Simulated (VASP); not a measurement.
# Be3N2 (P-3m1) in VASP: single point with PBEsol

Aim: the single point of Be3N2 with PBEsol.

All numbers are computed with VASP 6.6.1; they aren't measurements. Logs are shortened: lines on timing, memory, paths and dates and some standing lists are left out, and cuts for length are marked.

**1. The cell of the first run**

The structure is trigonal, space group P-3m1 (No. 164). The conventional cell has a = 2.818 Å, b = 2.818 Å, c = 4.667 Å, α = 90.00°, β = 90.00°, γ = 120.00°. Within 2.7 Å of Be (site symmetry -3m) lie 6 N at 2.01 Å and 6 Be at 2.31 Å. Within 2.2 Å of Be (site symmetry 3m) lie 4 N at 1.69 to 1.85 Å and 3 Be at 2.14 Å. Within 2.2 Å of N (site symmetry 3m) lie 7 Be at 1.69 to 2.01 Å.

**2. Single point, PBEsol**

INCAR

```
ALGO = Normal ; EDIFF = 1E-6
ENCUT = 600 ; GGA = PS
GGA_COMPAT = False ; ISIF = 2
ISMEAR = 0 ; LASPH = True
LCHARG = False ; LREAL = False
LWAVE = False ; NBANDS = 16
NELM = 120 ; PREC = Accurate
SIGMA = 0.01
```

KPOINTS

```
k-points
0
Gamma
  6 6 3
```

POSCAR

```
Be3N2
1.0
    2.8177780000      0.0000000000      0.0000000000
   -1.4088890000      2.4402670000      0.0000000000
    0.0000000000      0.0000000000      4.6670220000
Be N
3 2
Direct
    0.0000000000      0.0000000000      0.0000000000
    0.6666666667      0.3333333333      0.6496330000
    0.3333333333      0.6666666667      0.3503670000
    0.3333333333      0.6666666667      0.7470580000
    0.6666666667      0.3333333333      0.2529420000
```

Potentials or basis: VASP PAW PBE potentials, release 64 (Be, N).

Command:

```console
> cat potpaw_PBE.64/Be/POTCAR potpaw_PBE.64/N/POTCAR > POTCAR
> mpirun -np 1 vasp_std > vasp.out
```

OUTCAR:

```text
EDIFF = 1E-6
   ENCUT = 600
   GGA = PS
   ISIF = 2
   ISMEAR = 0
   LASPH = True
   LREAL = False
   NELM = 120
   PREC = Accurate

 ion  position               nearest neighbor table
   1  0.000  0.000  0.000-   4 2.01   5 2.01   5 2.01   4 2.01   5 2.01   4 2.01   3 2.31   2 2.31
                             3 2.31   2 2.31   3 2.31   2 2.31
   2  0.667  0.333  0.650-   4 1.69   4 1.69   4 1.69   5 1.85   3 2.14   3 2.14   3 2.14   1 2.31
                             1 2.31   1 2.31
   3  0.333  0.667  0.350-   5 1.69   5 1.69   5 1.69   4 1.85   2 2.14   2 2.14   2 2.14   1 2.31
                             1 2.31   1 2.31
   4  0.333  0.667  0.747-   2 1.69   2 1.69   2 1.69   3 1.85   1 2.01   1 2.01   1 2.01
   5  0.667  0.333  0.253-   3 1.69   3 1.69   3 1.69   2 1.85   1 2.01   1 2.01   1 2.01

  LATTYP: Found a hexagonal cell.
 ALAT       =     2.8177780000
 C/A-ratio  =     1.6562773930

  Lattice vectors:

 A1 = (   2.8177780000,   0.0000000000,   0.0000000000)
 A2 = (  -1.4088890000,   2.4402670000,   0.0000000000)
 A3 = (   0.0000000000,   0.0000000000,   4.6670220000)

Analysis of symmetry for initial positions (statically):
=====================================================================
 Subroutine PRICEL returns:
 Original cell was already a primitive cell.

 Routine SETGRP: Setting up the symmetry group for a
 hexagonal supercell.

 Subroutine GETGRP returns: Found 12 space group operations
 (whereof 12 operations were pure point group operations)
 out of a pool of 24 trial point group operations.

The static configuration has the point symmetry D_3d.

Analysis of symmetry for dynamics (positions and initial velocities):
=====================================================================
 Subroutine PRICEL returns:
 Original cell was already a primitive cell.

 Routine SETGRP: Setting up the symmetry group for a
 hexagonal supercell.

 Subroutine GETGRP returns: Found 12 space group operations
 (whereof 12 operations were pure point group operations)
 out of a pool of 24 trial point group operations.

The dynamic configuration has the point symmetry D_3d.

 Subroutine INISYM returns: Found 12 space group operations
 (whereof 12 operations are pure point group operations),
 and found     1 'primitive' translations

----------------------------------------------------------------------------------------

[... 93 lines left out ...]
   NSW    =      0    number of steps for IOM
   IBRION =     -1    ionic relax: 0-MD 1-quasi-New 2-CG
   NFREE  =      0    steps in history (QN), initial steepest desc. (CG)
   ISIF   =      2    stress and relaxation
   ISYM   =      2    0-nonsym 1-usesym 2-fastsym
   POTIM  = 0.5000    time-step for ionic-motion
   TEBEG  =    0.0;   TEEND  =   0.0 temperature during run
   PSTRESS=    0.0 pullay stress
   NELECT =      16.0000    total number of electrons
   NUPDOWN=      -1.0000    fix difference up-down
   EMIN   =  10.00;   EMAX   =-10.00  energy-range for DOS
   EFERMI =   0.00;   METHOD = LEGACY
   ISMEAR =     0;   SIGMA  =   0.01  broadening in eV -4-tet -1-fermi 0-gaus
   EFERMI_NEDOS =   21; number of points for ismear=-14 and -15
   IALGO  =     38    algorithm
   IMIX   =      4    mixing-type and parameters
     AMIX     =   0.40;   BMIX     =  1.00
     AMIX_MAG =   1.60;   BMIX_MAG =  1.00
  volume/ion in A,a.u.               =       6.42        43.31
  Fermi-wavevector in a.u.,A,eV,Ry     =   1.298136  2.453121 22.927951  1.685157
  Thomas-Fermi vector in A             =   2.429484
   LORBIT       =      0    0 simple, 1 ext, 2 COOP (PROOUT), +10 PAW based schemes
   GGA     = PS    functional components
   LHFCALC =     F    Hartree Fock is set to
   AEXX    =    0.0000 exact exchange contribution
   IVDW    =     0    specifies the selected vdW correction
   LEPSILON=     F    determine dielectric tensor
   LRPA    =     F    only Hartree local field effects (RPA)
 non-spin polarized calculation
 Gauss-broadening in eV      SIGMA  =   0.01
  energy-cutoff  :      600.00
  volume of cell :       32.09
 maximum number of plane-waves:      1099
 NGX is ok and might be reduce to    24
   NGX = 11   NGY = 11   NGZ = 19

 number of electron      15.9999999 magnetization

 Free energy of the ion-electron system (eV)
  ---------------------------------------------------
  ext. energy  EPLUGINS =         0.00000000
  ---------------------------------------------------
  free energy    TOTEN  =       -34.00144117 eV

  energy without entropy =      -34.00144117  energy(sigma->0) =      -34.00144117

 E-fermi :   7.0220     XC(G=0): -11.8801

 val. band max:        6.9400207140   @ k =   0.0000   0.0000   0.0000
 cond. band min:      11.3112119899   @ k =   0.5000   0.0000   0.3333
 fundamental gap:      4.3711912759
 Fermi energy:         7.0219682877

 k-point     1 :       0.0000    0.0000    0.0000
  band No.  band energies     occupation
      1     -10.1071      2.00000
      2      -7.4965      2.00000
      3      -1.3056      2.00000
      4       5.5178      2.00000
      5       5.5178      2.00000
      6       6.6381      2.00000
[... 300 lines left out ...]
      3      -0.2185      2.00000
      4       0.9744      2.00000
      5       0.9744      2.00000
      6       1.4327      2.00000
[... 8 lines left out ...]
     15      21.0793      0.00000
     16      21.8268      0.00000

------------------------ aborting loop because EDIFF is reached ----------------------------------------

  FORCE on cell =-STRESS in cart. coord.  units (eV):
  Direction    XX          YY          ZZ          XY          YZ          ZX
  --------------------------------------------------------------------------------------
  -------------------------------------------------------------------------------------
  Total       -0.5731595     -0.5731594     -0.6527265     -0.0000000     -0.0000000      0.0000000
  in kB      -28.6155526    -28.6155449    -32.5880093     -0.0000000     -0.0000000      0.0000000
  external PRESSURE =     -29.9397023 kB  Pullay stress =       0.0000000 kB

 VOLUME and BASIS-vectors are now :
 -----------------------------------------------------------------------------
  energy-cutoff  :      600.00
  volume of cell :       32.09
      direct lattice vectors                 reciprocal lattice vectors
     2.817778000  0.000000000  0.000000000     0.354889562  0.204895612  0.000000000
    -1.408889000  2.440267000  0.000000000     0.000000000  0.409791224  0.000000000
     0.000000000  0.000000000  4.667022000     0.000000000  0.000000000  0.214269399

 POSITION                                       TOTAL-FORCE (eV/Angst)
 -----------------------------------------------------------------------------------
      0.00000      0.00000      0.00000         0.000000      0.000000      0.000000
      1.40889      0.81342      3.03185        -0.000000      0.000000     -0.022020
     -0.00000      1.62684      1.63517         0.000000     -0.000000      0.022020
     -0.00000      1.62684      3.48654         0.000000     -0.000000      0.039291
      1.40889      0.81342      1.18049         0.000000      0.000000     -0.039291
 -----------------------------------------------------------------------------------
    total drift:                                0.000000     -0.000000     -0.000000

  FREE ENERGIE OF THE ION-ELECTRON SYSTEM (eV)
  ---------------------------------------------------
  free  energy   TOTEN  =       -34.0014411685 eV

  energy  without entropy=      -34.0014411685  energy(sigma->0) =      -34.00144117
```

Wall time 11 s (1 thread of Intel Xeon Platinum 8259CL at 2.50GHz (Skylake/Cascade Lake), shared host); peak memory 0.15 GiB.

What came out:

- Free energy: -34.0014 eV
- Pressure: -3.0 GPa
- Largest force: 0.039 eV/Å
- Band gap on the k mesh: 4.37 eV (least direct gap 6.15 eV)

Forces on the atoms (eV/Å):
```
Be   0.000  0.000  0.000
Be   0.000  0.000 -0.022
Be   0.000  0.000  0.022
N    0.000  0.000  0.039
N    0.000  0.000 -0.039
```

Caveat: the k points lie up to 0.45 Å⁻¹ apart; the PAW data sets were made with another functional, which shifts forces and pressure a little. A k mesh can miss the band edges.
